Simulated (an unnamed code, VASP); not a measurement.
## Cross-check of ZrS3 between VASP and the unnamed code

Wanted: the spread between two codes on one cell, functional and k mesh. Of the first pair: The structure shown is the start of the unnamed-code relaxation below; VASP solves that cell, so the two are compared at the walk's first step.

Program: the unnamed code. Level of theory: plane waves, with VASP 6.6.1 beside it; PBE with D3(BJ). Results are calculated unless marked as measured.

## Step 1: Starting point

The cell holds 8 atoms: 6 S and 2 Zr. Cell: a = 5.178 Å, b = 3.652 Å, c = 39.000 Å, α = 90.0°, β = 90.0°, γ = 90.0°. It derives from ZrS3. Vacuum lies along c.

## Step 2: unnamed code: relaxation, PBE with D3(BJ)

The unnamed code runs on its PAW soft_1 files.

The two programs are compared at the cell with which this relaxation starts, whose forces are those of its first step.

Contents of input.yaml:

```yaml
crystal:
  lattice:
    - [5.1784842734, 0.0, 0.0]
    - [0.0, 3.65162466, 0.0]
    - [0.0, 0.0, 39.0]
  atoms:
    - { symbol: S, position: [0.87426415, 0.75, 0.4242049842] }
    - { symbol: S, position: [0.47655077, 0.75, 0.4242708873] }
    - { symbol: Zr, position: [0.67570484, 0.25, 0.464502082] }
    - { symbol: S, position: [0.17561266, 0.25, 0.4876532756] }
    - { symbol: S, position: [0.67565815, 0.75, 0.5123467244] }
    - { symbol: Zr, position: [0.17556597, 0.75, 0.535497918] }
    - { symbol: S, position: [0.37472004, 0.25, 0.5757291127] }
    - { symbol: S, position: [0.97700666, 0.25, 0.5757950158] }
  periodic: [true, true, false]
kpoints:
  mp_grid: { grid: [4, 6, 1] }
hamiltonian:
  xc: pbe
  dispersion: d3bj
  pseudopotentials: { kind: paw, paw: { folder: soft_1 } }
scf:
  occupations: { method: fermi_dirac, width: 0.02 }
relax:
  f_tol: 0.01
  max_steps: 100
  cell: {}
output:
  write_density: true
  write_potential: true
  elf: true
  volumetric_format: npy
```

Started as:

```sh
dft run input.yaml --threads 4 --pin off --max-ram 17510MiB --backend cpu --events-out ev --progress --plain --runs-dir out
```

Numbers of over 12 decimals in the logs are rounded to 6 here.

The log of the run:

```text
Engine: dft, aarch64-unknown-linux-gnu
Pseudopotentials: kind: paw
Pseudopotential: S, paw, valence charge 6, recommended cutoff 420 eV (normal), soft_1/S.paw
Pseudopotential: Zr, paw, valence charge 12, recommended cutoff 420 eV (normal), soft_1/Zr.paw
Functional definition: PBE
  parameter kappa = 0.804
  parameter beta = 0.066725
  exchange = pbe_x(kappa = kappa, mu = beta*pi^2/3)
  correlation = pbe_c(beta = beta)
Crystal: 8 atoms, lattice volume = 737.485 Å³
Basis set: ecut = 420 eV, 14391 PW (Γ), exchange–correlation on 72×50×540 points (8 copies of the dense FFT grid, shifted against one another)
Bands: 38, of which v1, the nominal top of the filled ones, is band 30 counted from 1 (29 counted from 0)
Symmetry: 4 space group operations
Space group: P21/m (ITA 11), of the structure as read, at distance tolerance 9.0e-5 Å
k-points: 12 of 24
Non-local potential: S, projectors of the file, l = 0: 2, l = 1: 2, l = 2: 1
Non-local potential: Zr, projectors of the file, l = 0: 3, l = 1: 2, l = 2: 2, l = 3: 1
PAW form: soft (Blöchl's): semilocal exchange-correlation on the pseudo side does not see the compensation charge
PAW one-centre angular grid: S, 110 points (default); XC on 64 Gauss nodes
PAW one-centre angular grid: Zr, 590 points (default); XC on 64 Gauss nodes
Initial density: superposition of atomic densities (neutral atoms: chi_scale 0, normalization atom)
Initial wavefunctions: pseudopotential atomic-orbital guess
Functional: x = pbe(κ = 0.804, μ = 0.219515), c = pbe(β = 0.066725)
SCF iter   1: F=—  HF=-13793.629840 eV  |F-HF|=—  |Δ(HF+E_count)|=         —  Δρ=2.15e-2  dr2=5.06e0  ethr=3.10e-3  ⟨swp⟩=12.5  Hψ=3329  notcnv=0
preconditioner: auto → Resta (q_TF=auto, 1.796 Å⁻¹)  ε∞=2.0  [insulator: Δε(μ)=1.496 eV  Ē_g=8.853 eV  σ=0.020 eV  W_gap=1.00  n_scr=70 (ndim 8)  ℏωp=9.1 eV  f_vac=0.744  D(μ)=0.00/eV (n_scr^D=0)  ε∞_Penn≈2.0  vacuum switching on, ρ_ref=5.7e-3 e/Å³]
SCF iter   2: F=—  HF=-13792.314118 eV  |F-HF|=—  |Δ(HF+E_count)|=    1.32e0  Δρ=9.17e-3  dr2=5.01e-1  ethr=3.10e-3  ⟨swp⟩=5.0  Hψ=1331  notcnv=0  defer=30
SCF iter   3: F=—  HF=-13792.251020 eV  |F-HF|=—  |Δ(HF+E_count)|=   6.31e-2  Δρ=4.32e-3  dr2=1.08e-1  ethr=8.35e-4  ⟨swp⟩=3.6  Hψ=833  notcnv=0  defer=30
SCF iter   4: F=—  HF=-13792.248239 eV  |F-HF|=—  |Δ(HF+E_count)|=   2.78e-3  Δρ=9.62e-4  dr2=1.43e-2  ethr=1.80e-4  ⟨swp⟩=4.1  Hψ=1004  notcnv=0  defer=29
SCF iter   5: F=—  HF=-13792.248544 eV  |F-HF|=—  |Δ(HF+E_count)|=   3.05e-4  Δρ=5.25e-4  dr2=6.45e-3  ethr=2.39e-5  ⟨swp⟩=4.3  Hψ=1066  notcnv=0  defer=29
SCF iter   6: F=—  HF=-13792.247690 eV  |F-HF|=—  |Δ(HF+E_count)|=   8.55e-4  Δρ=2.00e-4  dr2=1.81e-4  ethr=1.08e-5  ⟨swp⟩=2.5  Hψ=665  notcnv=0  defer=29
SCF iter   7: F=—  HF=-13792.247843 eV  |F-HF|=—  |Δ(HF+E_count)|=   1.53e-4  Δρ=3.50e-5  dr2=9.49e-6  ethr=3.02e-7  ⟨swp⟩=3.2  Hψ=1041  notcnv=0  defer=29
SCF iter   8: F=—  HF=-13792.247548 eV  |F-HF|=—  |Δ(HF+E_count)|=   2.95e-4  Δρ=1.22e-5  dr2=8.42e-7  ethr=1.58e-8  ⟨swp⟩=3.5  Hψ=1024  notcnv=0  defer=29
SCF iter   9: F=-13792.247548 eV  HF=-13792.247548 eV  |F-HF|=2.41e-8  |Δ(HF+E_count)|=   4.12e-7  Δρ=2.55e-6  dr2=6.70e-8  ethr=1.67e-10  ⟨swp⟩=15.4  Hψ=4860  notcnv=0
SCF 1 converged in 9 iterations: F = -13792.247548 eV  dr2 = 6.70e-8
  greatest PAW one-centre occupation: 0.997 electrons in one spin orbital (limit 2), on the Zr atom at site 5 (counted from 0), in its partial waves of l = 0
relax step   1: F+E_penalty+E_count = -13792.24754797 eV  Δ(F+E_penalty+E_count) = +0.000e0 eV  max|allowed force component| = 4.112e-1 eV/Å  Δτ_max = 0.0000 Å  P = -1.129 N/m  Ω = 737.485 Å³  fix = [c, alpha, beta]  reactions: c +0.000 N/m; beta +0.000 N/m/rad  (9 SCF iters, dr2 threshold 1.00e-7 eV, accepted)
Crystal: 8 atoms, lattice volume = 719.875 Å³
Basis set: ecut = 420 eV, 14035 PW (Γ), exchange–correlation on 72×50×540 points (8 copies of the dense FFT grid, shifted against one another)
Initial density: handed on by an earlier stage of this run
Initial wavefunctions: those handed on with the density
iter 1 solved again at ethr=1.60e-4 eV; its pass at ethr=3.10e-3 eV (dr2=9.58e-2 eV) is discarded
[...]
preconditioner: auto → Resta (q_TF=auto, 1.803 Å⁻¹)  ε∞=2.2  [insulator: Δε(μ)=1.011 eV  Ē_g=8.496 eV  σ=0.020 eV  W_gap=1.00  n_scr=66 (ndim 8)  ℏωp=9.2 eV  f_vac=0.755  D(μ)=0.00/eV (n_scr^D=0)  ε∞_Penn≈2.2  vacuum switching on, ρ_ref=5.2e-3 e/Å³]
SCF iter   2: F=—  HF=-13792.212184 eV  |F-HF|=—  |Δ(HF+E_count)|=   9.68e-3  Δρ=1.82e-3  dr2=4.10e-2  ethr=1.60e-4  ⟨swp⟩=3.7  Hψ=856  notcnv=0
SCF iter   3: F=—  HF=-13792.207993 eV  |F-HF|=—  |Δ(HF+E_count)|=   4.19e-3  Δρ=1.19e-3  dr2=1.06e-2  ethr=6.83e-5  ⟨swp⟩=4.3  Hψ=971  notcnv=0
[...]
iter 1 solved again at ethr=3.35e-7 eV; its pass at ethr=3.10e-3 eV (dr2=2.01e-4 eV) is discarded
SCF iter   1: F=—  HF=-13792.287636 eV  |F-HF|=—  |Δ(HF+E_count)|=         —  Δρ=8.90e-6  dr2=1.31e-7  ethr=3.35e-7  ⟨swp⟩=6.3  Hψ=5533  notcnv=0
eigensolver tolerance schedule: the retry pair's looser diagonalisation over-reported the residual by 1534.30 of it (diagonalisation noise at 0.20 of the residual, at the tolerance the schedule requests for it); recorded, not acted on — ethr = c·dr2/N_el stays at c = 1.0e-1
preconditioner: auto → Resta (q_TF=auto, 1.803 Å⁻¹)  ε∞=2.2  [insulator: Δε(μ)=1.098 eV  Ē_g=8.469 eV  σ=0.020 eV  W_gap=1.00  n_scr=66 (ndim 8)  ℏωp=9.2 eV  f_vac=0.750  D(μ)=0.00/eV (n_scr^D=0)  ε∞_Penn≈2.2  vacuum switching on, ρ_ref=5.2e-3 e/Å³]
SCF iter   2: F=—  HF=-13792.287367 eV  |F-HF|=—  |Δ(HF+E_count)|=   2.69e-4  Δρ=4.72e-6  dr2=5.59e-8  ethr=2.18e-10  ⟨swp⟩=5.0  Hψ=1533  notcnv=0
SCF iter   3: F=—  HF=-13792.287367 eV  |F-HF|=—  |Δ(HF+E_count)|=   7.21e-8  Δρ=1.97e-6  dr2=2.16e-8  ethr=9.31e-11  ⟨swp⟩=2.8  Hψ=802  notcnv=0
SCF iter   4: F=—  HF=-13792.287367 eV  |F-HF|=—  |Δ(HF+E_count)|=   1.26e-8  Δρ=6.04e-7  dr2=6.22e-9  ethr=3.61e-11  ⟨swp⟩=2.7  Hψ=778  notcnv=0
SCF iter   5: F=—  HF=-13792.287367 eV  |F-HF|=—  |Δ(HF+E_count)|=  5.64e-11  Δρ=2.05e-7  dr2=6.04e-10  ethr=1.04e-11  ⟨swp⟩=2.8  Hψ=744  notcnv=0
SCF iter   6: F=—  HF=-13792.287367 eV  |F-HF|=—  |Δ(HF+E_count)|=  1.33e-10  Δρ=1.13e-7  dr2=1.09e-10  ethr=1.01e-12  ⟨swp⟩=3.2  Hψ=888  notcnv=0
SCF iter   7: F=-13792.287367 eV  HF=-13792.287367 eV  |F-HF|=1.87e-10  |Δ(HF+E_count)|=  5.46e-11  Δρ=2.55e-8  dr2=5.11e-12  ethr=1.00e-12  ⟨swp⟩=12.4  Hψ=3437  notcnv=0
SCF 6 converged in 7 iterations: F = -13792.287367 eV  dr2 = 5.11e-12
relax step   6: F+E_penalty+E_count = -13792.28736719 eV  Δ(F+E_penalty+E_count) = +3.208e-4 eV  max|allowed force component| = 7.123e-3 eV/Å  Δτ_max = 0.0000 Å  P = +0.006 N/m  Ω = 719.628 Å³  fix = [c, alpha, beta]  reactions: c +0.000 N/m; beta +0.000 N/m/rad  stress off target by 1.99e-2 N/m on what of the cell is left free  SCF on the basis re-selected at this cell (its energy is not comparable with the rows above)  (7 SCF iters)
basis re-selected at this cell: Δ(F+E_penalty+E_count) = +3.208e-4 eV, ΔP = -0.001 N/m vs the last step (what re-selecting the basis moved, of the pressure what is left beyond the Pulay correction that the steps carried, after the strain that the cell walked since its last selection, with what the two solves' SCF thresholds leave and, on support functions, any second-order correction that the steps lacked; it is no m [...]
WARN: The output density's exchange-correlation potential varies sharply where the density is thin. Do not read a vacuum level from v_tot or v_xc, or from such a field of the output density. On a cell that repeats whose density bears no net charge and no dipole along the vacuum's axis use v_es (v_loc + v_h of the components); under efield.dipole_correction with no amplitude use v_es + v_field, which holds any externa [...]
SCF converged after 7 iterations
Free energy (F): -13792.287367 eV
Harris-Foulkes:  -13792.287367 eV  (|F-HF|=1.87e-10)
Internal energy: -13792.287367 eV  (E = F + TS)
E sigma→0 (E₀):  -13792.287367 eV
Fermi energy:    -5.410752 eV
--- Per-component energies (eV) ---
  E_band       = -1101.699056
  E_kinetic    = 1268.733684
  E_local      = -131020.288097  (includes V_loc(G=0)·N_el)
  E_nonlocal   = 353.819032
  E_hartree    = 64703.398770
  E_xc         = -845.371902
  E_vxc        = -865.063820  (∫ρ·V_xc dr)
  E_paw        = -9578.107737  (= ΣΔE_a)
  E_vpaw       = -245.697563  (= ΣTr[D̂ρ^β])
  E_aug_tail   = -0.000048  (compensation charges beyond the density's cutoff)
  E_ewald      = 61327.914646
  E_disp       = -2.385715  (pairwise vdW)
  E_smearing   = -0.000000  (= −TS)
  E_closure    = 0.000000  (closes the sum)
  Σ components = -13792.287367   (vs F -13792.287367, Δ=0.00e0)
--- Forces (eV/Å), atoms counted from 1 ---
  atom   1  S     -0.00085865     0.00000000    -0.00122251
  atom   2  S      0.00099747    -0.00000000    -0.00190590
  atom   3  Zr    -0.00015628     0.00000000    -0.00262704
  atom   4  S      0.00005282     0.00000000    -0.00712333
  atom   5  S     -0.00005282    -0.00000000     0.00712333
  atom   6  Zr     0.00015628    -0.00000000     0.00262704
  atom   7  S     -0.00099747     0.00000000     0.00190590
  atom   8  S      0.00085865    -0.00000000     0.00122251
  max |Σ_I F_I| component: 0.00e0 eV/Å
--- 2D stress c σ (N/m, compression-positive) ---
       -0.007657      -0.000000      -0.000000
       -0.000000       0.019863      -0.000000
       -0.000000      -0.000000      -0.000000
  P = ½ c Tr σ = 0.0061 N/m
--- Band table (eV; the first three rows and the last of 12) ---
  k-point 0: bands = [... 26 lower, -6.3306, -6.2797, -6.0651, -6.0522, -4.8686, -4.3434, -2.4912, -2.4803, ... 4 higher]
  k-point 1: bands = [... 26 lower, -6.7295, -6.4971, -6.4210, -6.3846, -4.1905, -3.6827, -2.4847, -2.2759, ... 4 higher]
  k-point 2: bands = [... 26 lower, -7.3612, -7.3354, -6.6920, -6.5969, -3.1267, -2.9777, -2.4177, -2.1745, ... 4 higher]
  k-point 11: bands = [... 26 lower, -7.4905, -7.4905, -6.9408, -6.9408, -4.2199, -4.2199, -2.6964, -2.6964, ... 4 higher]
--- Relaxed structure (5 steps of the walk, 4 accepted, 1 SCFs on fresh bases) ---
  F+E_penalty+E_count = -13792.28736719 eV   max|allowed force component| = 7.123e-3 eV/Å   (the final SCF, on the basis selected at the relaxed cell)
  cell:  # Å, volume = 719.6280 Å³
    - [5.108915, 0.0, 0]
    - [0.0, 3.611726, 0.0]
    - [0, 0.0, 39.0]
  atoms:
    - { symbol: S, position: [0.879705, 0.750000, 0.424424] }
    - { symbol: S, position: [0.471449, 0.750000, 0.424442] }
    - { symbol: Zr, position: [0.675638, 0.250000, 0.464640] }
    - { symbol: S, position: [0.175630, 0.250000, 0.487391] }
    - { symbol: S, position: [0.675641, 0.750000, 0.512609] }
    - { symbol: Zr, position: [0.175633, 0.750000, 0.535360] }
    - { symbol: S, position: [0.379822, 0.250000, 0.575558] }
    - { symbol: S, position: [0.971566, 0.250000, 0.575576] }
```

It took 40 s on 4 threads of Arm Neoverse V2, shared host; peak memory 1.2 GiB.

Reading the cycles: dr2 is the Hartree energy of the density residual (eV), the measure of convergence; HF is the Harris–Foulkes estimate of the energy, which meets the free energy F at convergence.

(Continued in part 2 of 2.)

[Lines on the potential files, build, host, timing and source positions are cut from VASP's logs without a mark.]

[Logs are printed without paths, hosts, clocks, repeated set-up lines and the standing remarks that a program may print on its own settings, such as how far it seeks lower states.]

[Hosts, paths, dates, database ids (printed as entryN), source tags and the programs' standing remarks are cut or masked in the printed files.]

[VASP runs that did not converge can be left out without a line of their own.]
